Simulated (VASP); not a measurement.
# Lattice of NbB2 across functionals and dispersion corrections

Aim: relax NbB2 at several levels and hold each cell against experiment. The levels: PBEsol, LDA, PBE, r2SCAN and PBEsol + D3(BJ). LASPH is on for some levels and off for others; the table marks which. The start is a cell from a database of measured crystal structures.

Main program and level: VASP 6.6.1; PBEsol; plane waves and PAW (Nb_sv, B), in the first sound run; inputs show where later runs differ.

**What experiment says.**

For NbB2, AlB2-type hexagonal (arc-melted polycrystal), “Evidence of unconventional superconductivity in the Ni-doped NbB2 system” (2018, arxiv:1810.09976) gives, by powder XRD, Rietveld: lattice constant a (a of stoichiometric NbB2) 3.1125 ± 0.0005 Å [as-cast arc-melted sample; Rietveld fit of modest quality (S = 4.21)]; lattice constant c (c of stoichiometric NbB2) 3.2653 ± 0.0004 Å [as-cast arc-melted sample; Rietveld fit of modest quality (S = 4.21)].

Report form: the programs' logs are mostly left out.

**1. Starting point**

Before any relaxation, the start is as follows. The structure is hexagonal, space group P6/mmm (No. 191). Conventional cell: a = 3.110 Å, b = 3.110 Å, c = 3.270 Å, α = 90.00°, β = 90.00°, γ = 120.00°. Nearest to Nb lie 12 B at 2.43 Å. Nearest to B lie 3 B at 1.80 Å and 6 Nb at 2.43 Å. Farther neighbours are not listed.

Coordinates:

```cif
data_structure
_symmetry_space_group_name_H-M 'P6/mmm'
_symmetry_Int_Tables_number 191
_cell_length_a 3.1100
_cell_length_b 3.1100
_cell_length_c 3.2700
_cell_angle_alpha 90.000
_cell_angle_beta 90.000
_cell_angle_gamma 120.000
_cell_volume 27.39
loop_
_atom_site_label
_atom_site_type_symbol
_atom_site_symmetry_multiplicity
_atom_site_Wyckoff_symbol
_atom_site_fract_x
_atom_site_fract_y
_atom_site_fract_z
_atom_site_occupancy
Nb1 Nb 1 a 0.00000 0.00000 0.00000 1
B1 B 2 d 0.33333 0.66667 0.50000 1
```

**2. Relaxation with PBEsol**

The start need not lie at this functional's minimum. ISIF = 3 frees volume, shape and positions, and EDIFFG sets the threshold on forces and stress at which the search stops. PBEsol restores the gradient expansion of exchange and is tuned for the cells of solids.

INCAR

```
SYSTEM = NbB2
PREC = Accurate
ENCUT = 520
EDIFF = 1E-06
NELM = 100
ISMEAR = -1
SIGMA = 0.05
LREAL = .FALSE.
ALGO = Normal
GGA = PS
NBANDS = 15
LORBIT = 11
LWAVE = .FALSE.
LCHARG = .FALSE.
KPAR = 2
IBRION = 2
NSW = 60
ISIF = 3
EDIFFG = -0.01
```

POSCAR

```
NbB2
1.0
    3.1100000000      0.0000000000      0.0000000000
   -1.5550000000      2.6933390058      0.0000000000
    0.0000000000      0.0000000000      3.2700000000
Nb B
1 2
Direct
    0.0000000000      0.0000000000      0.0000000000
    0.3333333333      0.6666666667      0.5000000000
    0.6666666667      0.3333333333      0.5000000000
```

KPOINTS

```
Automatic mesh
0
Gamma
10 10 8
0 0 0
```

Potentials, in the order of the species: Nb_sv and B (PBE family, release 64).

Started as:

```
> mpirun -np 2 vasp_std
```

Elapsed: 14 s, on 2 MPI ranks of Intel Xeon 6975P-C (Granite Rapids), shared host; peak memory 0.29 GiB.

This run has no spin polarisation. Its electron count is odd, so without a moment it is a metal by construction. The PAW data sets were made with PBE, which is usual practice but a small mismatch for other functionals. The run keeps the 24 symmetry operations of its start, so it cannot find a distortion of lower symmetry.

Relaxation path:

```tsv
step	energy less that of the first step (eV)	largest force (eV/Å)	pressure (GPa)	volume (Å³)
1	0.0000	0.0000	-1.41	27.39
2	-0.0010	0.0000	2.32	27.07
3	-0.0019	0.0000	0.77	27.20
4	-0.0024	0.0000	-0.14	27.29
5	-0.0024	0.0000	-0.04	27.28
```

```tsv
conventional cell, symmetrised	before	after	change
a (Å)	3.110	3.095	-0.5 %
b (Å)	3.110	3.095	-0.5 %
c (Å)	3.270	3.287	+0.5 %
volume (Å³/atom)	9.13	9.09	-0.4 %
```

Final coordinates:

```
Nb B
1.0
     3.09543    0.00000    0.00000
    -1.54771    2.68072    0.00000
     0.00000    0.00000    3.28733
Nb B
1 2
Direct
  0.00000 0.00000 0.00000
  0.33333 0.66667 0.50000
  0.66667 0.33333 0.50000
```

This step gave:

```yaml
electrons: 19
bands: 15
irreducible_k_points: 70
symmetry_operations: 24
free_energy_toten: -27.41 eV
energy_at_zero_smearing: -27.40 eV
fermi_energy: 12.62 eV
pressure: -0.04305 GPa
metallic: yes
scf_cycles_over_all_ionic_steps: 37
```

It ends with forces that vanish by symmetry and a pressure of -0.04 GPa. The volume lies -0.4 % from that of the database's start, which holds the thermal and zero-point expansion of its experiment. The conventional cell has a = 3.095 and c = 3.287 Å.

**3. Relaxation with LDA**

This step: LDA; plane waves and PAW (Nb_sv, B) (VASP 6.6.1).

LDA, the lowest rung, knows the local density alone.

INCAR, as its differences from that of step 2:

```diff
@@ -9,3 +9,3 @@
 ALGO = Normal
-GGA = PS
+GGA = CA
 NBANDS = 15
```

POSCAR is that of step 2.

KPOINTS is that of step 2.

Started as:

```
> mpirun -np 2 vasp_std
```

The job ended after 15 s (2 MPI ranks; peak memory 0.28 GiB).

The PAW data sets were made with PBE, though LDA sets exist; this is a small mismatch.

Relaxation path:

```tsv
step	energy less that of the first step (eV)	largest force (eV/Å)	pressure (GPa)	volume (Å³)
1	0.0000	0.0000	-5.90	27.39
2	0.0119	0.0000	10.11	26.08
3	-0.0118	0.0000	0.35	26.84
4	-0.0118	0.0000	0.44	26.83
5	-0.0127	0.0000	0.13	26.87
6	-0.0128	0.0000	0.09	26.87
```

```tsv
conventional cell, symmetrised	before	after	change
a (Å)	3.110	3.077	-1.0 %
b (Å)	3.110	3.077	-1.0 %
c (Å)	3.270	3.276	+0.2 %
volume (Å³/atom)	9.13	8.96	-1.9 %
```

Final coordinates:

```xyz
3
Lattice="3.0775 0.0000 0.0000 -1.5387 2.6652 0.0000 0.0000 0.0000 3.2764" Properties=species:S:1:pos:R:3 pbc="T T T"
Nb    0.0000    0.0000    0.0000
B     0.0000    1.7768    1.6382
B     1.5387    0.8884    1.6382
```

Numbers from this step:

- free energy (TOTEN): -28.36 eV
- energy at zero smearing: -28.36 eV
- Fermi energy: 12.67 eV
- pressure: 0.08863 GPa
- SCF cycles over all ionic steps: 44

It ends at 8.958 Å³/atom, -1.9 % from the start, with 0.09 GPa left. The conventional cell has a = 3.077 and c = 3.276 Å.

**4. Relaxation with PBE**

This step: PBE; plane waves and PAW (Nb_sv, B) (VASP 6.6.1).

PBE, the usual starting point, adds the gradient of the density.

INCAR, as its differences from that of step 3:

```diff
@@ -9,3 +9,3 @@
 ALGO = Normal
-GGA = CA
+GGA = PE
 NBANDS = 15
```

POSCAR is that of step 3.

KPOINTS is that of step 3.

Started as:

```
> mpirun -np 2 vasp_std
```

Run time: 15 s. Hardware: 2 MPI ranks; peak memory 0.29 GiB; 28 s of CPU time.

Relaxation path:

```tsv
step	energy less that of the first step (eV)	largest force (eV/Å)	pressure (GPa)	volume (Å³)
1	0.0000	0.0000	4.26	27.39
2	-0.0005	0.0000	-5.50	28.36
3	-0.0084	0.0000	-0.83	27.88
4	-0.0104	0.0000	0.01	27.81
5	-0.0104	0.0000	0.09	27.81
```

```tsv
conventional cell, symmetrised	before	after	change
a (Å)	3.110	3.108	-0.1 %
b (Å)	3.110	3.108	-0.1 %
c (Å)	3.270	3.324	+1.7 %
volume (Å³/atom)	9.13	9.27	+1.5 %
```

Final coordinates:

```xyz
3
Lattice="3.1077 0.0000 0.0000 -1.5538 2.6913 0.0000 0.0000 0.0000 3.3245" Properties=species:S:1:pos:R:3 pbc="T T T"
Nb    0.0000    0.0000    0.0000
B     0.0000    1.7942    1.6622
B     1.5538    0.8971    1.6622
```

It ends at 9.268 Å³/atom, +1.5 % from the start, with 0.09 GPa left. The conventional cell has a = 3.108 and c = 3.324 Å.

**5. Relaxation with r2SCAN**

This step: r2SCAN; plane waves and PAW (Nb_sv, B) (VASP 6.6.1).

r2SCAN adds the kinetic-energy density, costs more than a GGA and is run with LASPH.

INCAR, as its differences from that of step 4:

```diff
@@ -9,3 +9,4 @@
 ALGO = Normal
-GGA = PE
+METAGGA = R2SCAN
+LASPH = .TRUE.
 NBANDS = 15
```

POSCAR is that of step 4.

KPOINTS is that of step 4.

Started as:

```
> mpirun -np 2 vasp_std
```

Wall time 61 s (2 MPI ranks); peak memory 0.3 GiB; 2 min of CPU time.

The steps of the relaxation:

```tsv
step	energy less that of the first step (eV)	largest force (eV/Å)	pressure (GPa)	volume (Å³)
1	0.0000	0.0000	2.83	27.39
2	-0.0039	0.0000	-3.77	28.03
3	-0.0065	0.0000	-1.29	27.78
4	-0.0082	0.0000	0.43	27.64
5	-0.0083	0.0000	0.09	27.67
```

```tsv
conventional cell, symmetrised	before	after	change
a (Å)	3.110	3.102	-0.3 %
b (Å)	3.110	3.102	-0.3 %
c (Å)	3.270	3.321	+1.6 %
volume (Å³/atom)	9.13	9.22	+1.0 %
```

The relaxed structure:

```xyz
3
Lattice="3.1017 0.0000 0.0000 -1.5508 2.6861 0.0000 0.0000 0.0000 3.3211" Properties=species:S:1:pos:R:3 pbc="T T T"
Nb    0.0000    0.0000    0.0000
B     0.0000    1.7907    1.6606
B     1.5508    0.8954    1.6606
```

It ends at 9.223 Å³/atom, +1.0 % from the start, with 0.09 GPa left. The conventional cell has a = 3.102 and c = 3.321 Å.

**6. Relaxation with PBEsol + D3(BJ)**

This step: PBEsol with D3(BJ); plane waves and PAW (Nb_sv, B) (VASP 6.6.1).

A dispersion term adds the long-range attraction that semilocal functionals lack. D3 with Becke-Johnson damping keeps a finite attraction at short range.

INCAR, as its differences from that of step 5:

```diff
@@ -9,4 +9,4 @@
 ALGO = Normal
-METAGGA = R2SCAN
-LASPH = .TRUE.
+GGA = PS
+IVDW = 12
 NBANDS = 15
```

POSCAR is that of step 5.

KPOINTS is that of step 5.

Started as:

```
> mpirun -np 2 vasp_std
```

Elapsed: 17 s, on 2 MPI ranks; peak memory 0.32 GiB; 34 s of CPU time.

Dispersion corrections of this kind ignore metallic screening and tend to overbind metals.

It ends at 8.871 Å³/atom, -2.8 % from the start, with 0.09 GPa left. The conventional cell has a = 3.072 and c = 3.256 Å. Against plain PBEsol, the dispersion term moves a by -0.7 % and c by -1.0 %.

**7. The cells as a table**

This step: relaxed cells at several levels; plane waves and PAW (VASP 6.6.1).

Derived from the runs above.

Lengths are those of the conventional cell; cost is the wall time of each run, as given at its step, times its ranks, without the set-up around it; LASPH differs between rows, which moves results and costs too. Results by level, by row:

```tsv
level	volume (Å³/atom)	change from the start (%)	a (Å)	c (Å)	cost (core minutes)	LASPH
PBEsol	9.09	-0.4	3.095	3.287	0.467	off
LDA	8.96	-1.9	3.077	3.276	0.507	off
PBE	9.27	1.5	3.108	3.324	0.487	off
r2SCAN	9.22	1	3.102	3.321	2.03	on
PBEsol + D3(BJ)	8.87	-2.8	3.072	3.256	0.58	off
```

**8. What came out**

| Item | Value |
| --- | --- |
| volume, PBEsol | 9.093 Å³/atom |
| volume, LDA | 8.958 Å³/atom |
| volume, PBE | 9.268 Å³/atom |
| volume, r2SCAN | 9.223 Å³/atom |
| volume, PBEsol + D3(BJ) | 8.871 Å³/atom |

In words: For NbB2 the levels give volumes between 8.871 Å³/atom (PBEsol + D3(BJ)) and 9.268 Å³/atom (PBE), a spread of 4.5 %, while the cost of the finished runs spans a factor of 4.4. Within 1 % of experiment on every length: PBEsol. The nearest, PBEsol, is among the cheap ones. Thermal and zero-point expansion, often some tenths of a per cent in length, bear on this order: with the measured lengths lowered by an assumed 0.4 % the nearest becomes LDA. The costs hold the number of ionic steps as well as the price of the functional. Adding D3(BJ) to PBEsol changes the volume by -2.4 % (a by -0.7 % and c by -1.0 %). Pairwise corrections of the D and TS kind ignore the screening in a metal, so they may overbind here. Within 0.02 Å all end in space group P6/mmm; the runs can't lower the symmetry of the start. LASPH is on for some levels and off for others, so differences between them are not the functional's alone. Each is a single relaxation on the plane waves of the start cell, so larger changes of volume carry a basis-set error that was not tested here.

Calculation against experiment:

| quantity | measured | PBEsol | LDA | PBE | r2SCAN | PBEsol + D3(BJ) |
| --- | --- | --- | --- | --- | --- | --- |
| lattice constant a (Å) | 3.1125 | 3.095 (-0.5 %) | 3.077 (-1.1 %) | 3.108 (-0.2 %) | 3.102 (-0.3 %) | 3.072 (-1.3 %) |
| lattice constant c (Å) | 3.2653 | 3.287 (+0.7 %) | 3.276 (+0.3 %) | 3.324 (+1.8 %) | 3.321 (+1.7 %) | 3.256 (-0.3 %) |

Measured values from arxiv:1810.09976 (2018).

**Verdict.** For the lattice constant a, of the levels listed nearest comes PBE (-0.2 %, good agreement) and farthest PBEsol + D3(BJ) (-1.3 %, fair agreement). For the lattice constant c, of the levels listed nearest comes PBEsol + D3(BJ) (-0.3 %, good agreement) and farthest PBE (+1.8 %, fair agreement). The grades are ours: good and fair within 0.7 and 1.5 % for the lattice constant a and 0.8 and 2 % for the lattice constant c. Zero-point motion and thermal expansion are not in the computed lattice constants.

[Lines on the potential files, build, host, timing and source positions are cut from VASP's logs without a mark.]

[Logs are printed without paths, hosts, clocks, repeated set-up lines and the standing remarks that a program may print on its own settings, such as how far it seeks lower states.]

[Hosts, paths, dates, database ids (printed as entryN), source tags and the programs' standing remarks are cut or masked in the printed files.]

[A measured line is paired with the nearest computed mode of its activity, which favours agreement.]

[In band tables of VASP the shares of atoms and orbitals are scaled to a sum of 1 inside the atoms' spheres.]
